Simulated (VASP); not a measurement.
# PIr2 (Fm-3m) in VASP: single point with r2SCAN

Aim: the single point of PIr2 with r2SCAN.

Program: VASP 6.6.1. These are calculated values, not measurements. Logs are shortened: lines on timing, memory, paths and dates and some standing lists are left out, and cuts for length are marked.

## 1. The cell of the first run

The structure is cubic, space group Fm-3m (No. 225). The conventional cell has a = 5.617 Å, b = 5.617 Å, c = 5.617 Å, α = 90.00°, β = 90.00°, γ = 90.00°. P (site symmetry m-3m) has 8 Ir at 2.43 Å within 3.2 Å. Ir (site symmetry -43m) has 4 P at 2.43 Å and 6 Ir at 2.81 Å within 3.2 Å.

## 2. Single point, r2SCAN (strained)

Input file POSCAR:

```
PIr2
1.0
    0.0000000000      2.8082652750      2.8082652750
    2.8082652750      0.0000000000      2.8082652750
    2.8082652750      2.8082652750      0.0000000000
P Ir
1 2
Direct
    0.0000000000      0.0000000000      0.0000000000
    0.2500000000      0.2500000000      0.2500000000
    0.7500000000      0.7500000000      0.7500000000
```

Input file INCAR.step1:

```
SYSTEM = PIr2
PREC     = Accurate       ! precision mode
ENCUT    = 550            ! plane-wave cutoff, eV
ISMEAR   = 0              ! smearing method
SIGMA    = 0.1            ! smearing width, eV
LREAL    = .FALSE.        ! projectors in reciprocal space
LASPH    = .TRUE.         ! aspherical terms in the spheres
NELM     = 120            ! most SCF steps
NBANDS   = 26             ! bands
GGA      = PE             ! functional
ALGO     = Normal         ! electronic algorithm
EDIFF    = 1E-5           ! SCF threshold, eV
LWAVE    = .TRUE.         ! write WAVECAR
LCHARG   = .FALSE.        ! write CHGCAR
GGA_COMPAT= .FALSE.
```

Input file INCAR.step2:

```
SYSTEM = PIr2
PREC     = Accurate       ! precision mode
ENCUT    = 550            ! plane-wave cutoff, eV
EDIFF    = 1E-6           ! SCF threshold, eV
ISMEAR   = 0              ! smearing method
SIGMA    = 0.1            ! smearing width, eV
LREAL    = .FALSE.        ! projectors in reciprocal space
LASPH    = .TRUE.         ! aspherical terms in the spheres
NELM     = 120            ! most SCF steps
ALGO     = Normal         ! electronic algorithm
ISIF     = 2              ! what is computed and relaxed
LWAVE    = .FALSE.        ! write WAVECAR
LCHARG   = .FALSE.        ! write CHGCAR
METAGGA  = R2SCAN         ! meta-GGA
LMIXTAU  = .TRUE.       
NBANDS   = 26             ! bands
ISTART   = 1            
GGA_COMPAT= .FALSE.
```

Input file KPOINTS:

```
regular mesh
0
G
  14 14 14
  0 0 0
```

Potentials or basis: VASP PAW PBE potentials, release 64 (P, Ir_sv_GW).

Started as:

```
$ cat potpaw_PBE.64/P/POTCAR potpaw_PBE.64/Ir_sv_GW/POTCAR > POTCAR
$ cp INCAR.step1 INCAR
$ mpirun -np 1 vasp_std > vasp.out
$ cp INCAR.step2 INCAR
$ mpirun -np 1 vasp_std > vasp.out
```

OUTCAR:

```text
SYSTEM = PIr2
   PREC = Accurate
   ENCUT = 550
   EDIFF = 1E-6
   ISMEAR = 0
   LREAL = .FALSE.
   LASPH = .TRUE.
   NELM = 120
   ISIF = 2
   METAGGA = R2SCAN
   ISTART = 1

 ion  position               nearest neighbor table
   1  0.000  0.000  0.000-   3 2.43   3 2.43   3 2.43   2 2.43   3 2.43   2 2.43   2 2.43   2 2.43

   2  0.250  0.250  0.250-   1 2.43   1 2.43   1 2.43   1 2.43   3 2.81   3 2.81   3 2.81   3 2.81
                             3 2.81   3 2.81
   3  0.750  0.750  0.750-   1 2.43   1 2.43   1 2.43   1 2.43   2 2.81   2 2.81   2 2.81   2 2.81
                             2 2.81   2 2.81

  LATTYP: Found a face centered cubic cell.
 ALAT       =     5.6165305500

  Lattice vectors:

 A1 = (   0.0000000000,   2.8082652750,   2.8082652750)
 A2 = (   2.8082652750,   0.0000000000,   2.8082652750)
 A3 = (   2.8082652750,   2.8082652750,   0.0000000000)

Analysis of symmetry for initial positions (statically):
=====================================================================
 Subroutine PRICEL returns:
 Original cell was already a primitive cell.

 Routine SETGRP: Setting up the symmetry group for a
 face centered cubic supercell.

 Subroutine GETGRP returns: Found 48 space group operations
 (whereof 48 operations were pure point group operations)
 out of a pool of 48 trial point group operations.

The static configuration has the point symmetry O_h .

Analysis of symmetry for dynamics (positions and initial velocities):
=====================================================================
 Subroutine PRICEL returns:
 Original cell was already a primitive cell.

 Routine SETGRP: Setting up the symmetry group for a
 face centered cubic supercell.

 Subroutine GETGRP returns: Found 48 space group operations
 (whereof 48 operations were pure point group operations)
 out of a pool of 48 trial point group operations.

The dynamic configuration has the point symmetry O_h .

 Subroutine INISYM returns: Found 48 space group operations
 (whereof 48 operations are pure point group operations),
 and found     1 'primitive' translations

----------------------------------------------------------------------------------------

                                     Primitive cell

  volume of cell :      44.2939

  direct lattice vectors                    reciprocal lattice vectors
     0.000000000  2.808265275  2.808265275    -0.178045858  0.178045858  0.178045858
     2.808265275  0.000000000  2.808265275     0.178045858 -0.178045858  0.178045858
     2.808265275  2.808265275  0.000000000     0.178045858  0.178045858 -0.178045858

  length of vectors
     3.971486839  3.971486839  3.971486839     0.308384472  0.308384472  0.308384472

  position of ions in fractional coordinates (direct lattice)
     0.000000000  0.000000000  0.000000000
     0.250000000  0.250000000  0.250000000
     0.750000000  0.750000000  0.750000000

  ion indices of the primitive-cell ions
   primitive index   ion index
                 1           1
                 2           2
                 3           3

----------------------------------------------------------------------------------------

 KPOINTS: regular mesh

Automatic generation of k-mesh.
 Grid dimensions read from file:
 generate k-points for:   14   14   14

 Generating k-lattice:

  Cartesian coordinates                     Fractional coordinates (reciprocal lattice)
    -0.012717561  0.012717561  0.012717561     0.071428571  0.000000000  0.000000000
     0.012717561 -0.012717561  0.012717561     0.000000000  0.071428571  0.000000000
     0.012717561  0.012717561 -0.012717561     0.000000000  0.000000000  0.071428571

  Length of vectors
     0.022027462  0.022027462  0.022027462

  Shift w.r.t. Gamma in fractional coordinates (k-lattice)
     0.000000000  0.000000000  0.000000000

 Subroutine IBZKPT returns following result:
 ===========================================

 Found    104 irreducible k-points:

 Following reciprocal coordinates:
            Coordinates               Weight
  0.000000  0.000000  0.000000      1.000000
  0.071429  0.000000  0.000000      8.000000
  0.142857  0.000000  0.000000      8.000000
  0.214286  0.000000  0.000000      8.000000
  0.285714  0.000000  0.000000      8.000000
  0.357143  0.000000  0.000000      8.000000
[... 16 lines left out ...]
  0.214286  0.142857  0.000000     24.000000
  0.285714  0.142857  0.000000     24.000000
 [... further k-points ...]
   k-points           NKPTS =    104   k-points in BZ     NKDIM =    104   number of bands    NBANDS=     26
   number of dos      NEDOS =    301   number of ions     NIONS =      3
   total plane-waves  NPLWV =  27000
   dimension x,y,z NGX =    30 NGY =   30 NGZ =   30
   dimension x,y,z NGXF=    60 NGYF=   60 NGZF=   60
   ions per type =               1   2
   NGX,Y,Z   is equivalent  to a cutoff of  12.56, 12.56, 12.56 a.u.
   NGXF,Y,Z  is equivalent  to a cutoff of  25.12, 25.12, 25.12 a.u.
 SYSTEM =  PIr2
   PREC   = accura    normal or accurate (medium, high low for compatibility)
   ISTART =      1    job   : 0-new  1-cont  2-samecut
   ICHARG =      0    charge: 1-file 2-atom 10-const
   ISPIN  =      1    spin polarized calculation?
   LNONCOLLINEAR =      F non collinear calculations
   LSORBIT =      F    spin-orbit coupling
   LASPH  =      T    aspherical Exc in radial PAW
   ENCUT  =  550.0 eV  40.42 Ry    6.36 a.u.   7.59  7.59  7.59*2*pi/ulx,y,z
   NELM   =    120;   NELMIN=  2; NELMDL=  0     # of ELM steps
   EDIFF  = 0.1E-05   stopping-criterion for ELM
   LREAL  =      F    real-space projection
   EDIFFG = 0.1E-04   stopping-criterion for IOM
   NSW    =      0    number of steps for IOM
   IBRION =     -1    ionic relax: 0-MD 1-quasi-New 2-CG
   NFREE  =      0    steps in history (QN), initial steepest desc. (CG)
   ISIF   =      2    stress and relaxation
   ISYM   =      2    0-nonsym 1-usesym 2-fastsym
   POTIM  = 0.5000    time-step for ionic-motion
   TEBEG  =    0.0;   TEEND  =   0.0 temperature during run
   PSTRESS=    0.0 pullay stress
   NELECT =      39.0000    total number of electrons
   NUPDOWN=      -1.0000    fix difference up-down
   EMIN   =  10.00;   EMAX   =-10.00  energy-range for DOS
   EFERMI =   0.00;   METHOD = LEGACY
   ISMEAR =     0;   SIGMA  =   0.10  broadening in eV -4-tet -1-fermi 0-gaus
   EFERMI_NEDOS =   21; number of points for ismear=-14 and -15
   IALGO  =     38    algorithm
   IMIX   =      4    mixing-type and parameters
     AMIX     =   0.40;   BMIX     =  1.00
     AMIX_MAG =   1.60;   BMIX_MAG =  1.00
  volume/ion in A,a.u.               =      14.76        99.64
  Fermi-wavevector in a.u.,A,eV,Ry     =   1.569091  2.965153 33.498194  2.462048
  Thomas-Fermi vector in A             =   2.671025
   LORBIT       =      0    0 simple, 1 ext, 2 COOP (PROOUT), +10 PAW based schemes
   METAGGA = R2SCAN    functional components
   LHFCALC =     F    Hartree Fock is set to
   AEXX    =    0.0000 exact exchange contribution
   IVDW    =     0    specifies the selected vdW correction
   LEPSILON=     F    determine dielectric tensor
   LRPA    =     F    only Hartree local field effects (RPA)
 non-spin polarized calculation
 Gauss-broadening in eV      SIGMA  =   0.10
  energy-cutoff  :      550.00
  volume of cell :       44.29
 maximum number of plane-waves:      1317
   NGX = 15   NGY = 15   NGZ = 15

 number of electron      39.0000001 magnetization

 Free energy of the ion-electron system (eV)
  ---------------------------------------------------
  ext. energy  EPLUGINS =         0.00000000
  ---------------------------------------------------
  free energy    TOTEN  =      -116.13449168 eV

  energy without entropy =     -116.13114432  energy(sigma->0) =     -116.13281800

 E-fermi :  10.7610     XC(G=0): -14.1291

 val. band max:       10.7328096567   @ k =   0.3571   0.1429   0.0000
 cond. band min:      10.7712396035   @ k =   0.5000   0.3571   0.1429
 fundamental gap:      0.0384299467
 Fermi energy:        10.7609688041

 k-point     1 :       0.0000    0.0000    0.0000
  band No.  band energies     occupation
      1     -83.4829      2.00000
      2     -83.4368      2.00000
      3     -39.8909      2.00000
      4     -39.8909      2.00000
      5     -39.8909      2.00000
      6     -39.6297      2.00000
[... 18 lines left out ...]
     25      15.8551      0.00000
     26      15.8551      0.00000

 k-point     2 :       0.0714    0.0000    0.0000
  band No.  band energies     occupation
      1     -83.4831      2.00000
      2     -83.4368      2.00000
      3     -39.8875      2.00000
      4     -39.8873      2.00000
      5     -39.8873      2.00000
      6     -39.6348      2.00000
[... 18 lines left out ...]
     25      16.2447      0.00000
     26      16.2447      0.00000

 k-point     3 :       0.1429    0.0000    0.0000
  band No.  band energies     occupation
      1     -83.4813      2.00000
      2     -83.4386      2.00000
      3     -39.8795      2.00000
      4     -39.8782      2.00000
      5     -39.8782      2.00000
      6     -39.6464      2.00000
[... 18 lines left out ...]
     25      17.0089      0.00000
     26      17.0089      0.00000

 k-point     4 :       0.2143    0.0000    0.0000
  band No.  band energies     occupation
      1     -83.4790      2.00000
      2     -83.4413      2.00000
      3     -39.8666      2.00000
      4     -39.8631      2.00000
      5     -39.8631      2.00000
      6     -39.6650      2.00000
[... 18 lines left out ...]
     25      17.8109      0.00000
     26      17.8109      0.00000

 k-point     5 :       0.2857    0.0000    0.0000
  band No.  band energies     occupation
      1     -83.4751      2.00000
      2     -83.4448      2.00000
      3     -39.8481      2.00000
      4     -39.8432      2.00000
      5     -39.8432      2.00000
      6     -39.6882      2.00000
[... 18 lines left out ...]
     25      18.4647      0.00000
     26      18.4647      0.00000

 k-point     6 :       0.3571    0.0000    0.0000
  band No.  band energies     occupation
      1     -83.4703      2.00000
      2     -83.4492      2.00000
      3     -39.8259      2.00000
      4     -39.8192      2.00000
      5     -39.8192      2.00000
      6     -39.7146      2.00000
[... 427 lines left out ...]
 k-point    21 :      -0.0714    0.0714    0.0000
  band No.  band energies     occupation
      1     -83.4821      2.00000
      2     -83.4376      2.00000
      3     -39.8939      2.00000
      4     -39.8771      2.00000
      5     -39.8761      2.00000
      6     -39.6472      2.00000
[... 18 lines left out ...]
     25      16.3461      0.00000
     26      16.9257      0.00000

 k-point    22 :       0.1429    0.1429    0.0000
  band No.  band energies     occupation
      1     -83.4810      2.00000
      2     -83.4390      2.00000
      3     -39.8973      2.00000
      4     -39.8973      2.00000
      5     -39.8313      2.00000
      6     -39.6963      2.00000
[... 18 lines left out ...]
     25      17.1516      0.00000
     26      17.1516      0.00000

 k-point    23 :       0.2143    0.1429    0.0000
  band No.  band energies     occupation
      1     -83.4792      2.00000
      2     -83.4410      2.00000
      3     -39.8977      2.00000
      4     -39.8973      2.00000
      5     -39.8026      2.00000
      6     -39.7278      2.00000
[... 18 lines left out ...]
     25      17.7267      0.00000
     26      17.7406      0.00000

 k-point    24 :       0.2857    0.1429    0.0000
  band No.  band energies     occupation
      1     -83.4762      2.00000
      2     -83.4437      2.00000
      3     -39.8918      2.00000
      4     -39.8906      2.00000
      5     -39.7716      2.00000
      6     -39.7610      2.00000
[... 18 lines left out ...]
     25      18.3243      0.00000
     26      18.3436      0.00000

 [... further k-points ...]

------------------------ aborting loop because EDIFF is reached ----------------------------------------

  FORCE on cell =-STRESS in cart. coord.  units (eV):
  Direction    XX          YY          ZZ          XY          YZ          ZX
  --------------------------------------------------------------------------------------
  -------------------------------------------------------------------------------------
  Total       -3.2686464     -3.2686464     -3.2686464      0.0000000      0.0000000      0.0000000
  in kB     -118.2317566   -118.2317566   -118.2317566      0.0000000      0.0000000      0.0000000
  external PRESSURE =    -118.2317566 kB  Pullay stress =       0.0000000 kB

 VOLUME and BASIS-vectors are now :
 -----------------------------------------------------------------------------
  energy-cutoff  :      550.00
  volume of cell :       44.29
      direct lattice vectors                 reciprocal lattice vectors
     0.000000000  2.808265275  2.808265275    -0.178045858  0.178045858  0.178045858
     2.808265275  0.000000000  2.808265275     0.178045858 -0.178045858  0.178045858
     2.808265275  2.808265275  0.000000000     0.178045858  0.178045858 -0.178045858

 POSITION                                       TOTAL-FORCE (eV/Angst)
 -----------------------------------------------------------------------------------
      0.00000      0.00000      0.00000        -0.000000      0.000000     -0.000000
      1.40413      1.40413      1.40413        -0.000000     -0.000000     -0.000000
      4.21240      4.21240      4.21240         0.000000      0.000000      0.000000
 -----------------------------------------------------------------------------------
    total drift:                               -0.000000      0.000000      0.000000

  FREE ENERGIE OF THE ION-ELECTRON SYSTEM (eV)
  ---------------------------------------------------
  free  energy   TOTEN  =      -116.1344916832 eV

  energy  without entropy=     -116.1311443196  energy(sigma->0) =     -116.13281800
```

It took 3.6 min on 1 thread of Intel Xeon 6975P-C (Granite Rapids), shared host; peak memory 0.25 GiB.

Results:

```
Free energy            : -116.1345 eV
Pressure               : -11.8 GPa
Band gap on the k mesh : zero (an odd number of electrons rules out a gap without spin polarisation)
```

Levels at points of the mesh, in eV from the Fermi level:
| k point | band 16 | band 17 | band 18 | band 19 | band 20 | band 21 | band 22 | band 23 | band 24 | band 25 |
| --- | --- | --- | --- | --- | --- | --- | --- | --- | --- | --- |
| (0.00, 0.00, 0.00) | -0.64 | -0.64 | 0.66 | 1.59 | 1.59 | 4.41 | 4.41 | 4.41 | 5.09 | 5.09 |
| (0.50, 0.00, 0.00) | -2.79 | -2.79 | -2.54 | -2.54 | -2.47 | 3.72 | 4.32 | 4.32 | 8.34 | 8.34 |
| (0.50, 0.50, 0.00) | -2.47 | -2.47 | -0.82 | -0.82 | -0.18 | 1.45 | 1.70 | 5.45 | 6.57 | 8.94 |

Caveat: the cell differs from its parent crystal (strained); the cell stands under tension; the PAW data sets were made with another functional, which shifts forces and pressure a little; spin-orbit coupling is left out, which moves the levels of the heavy elements.
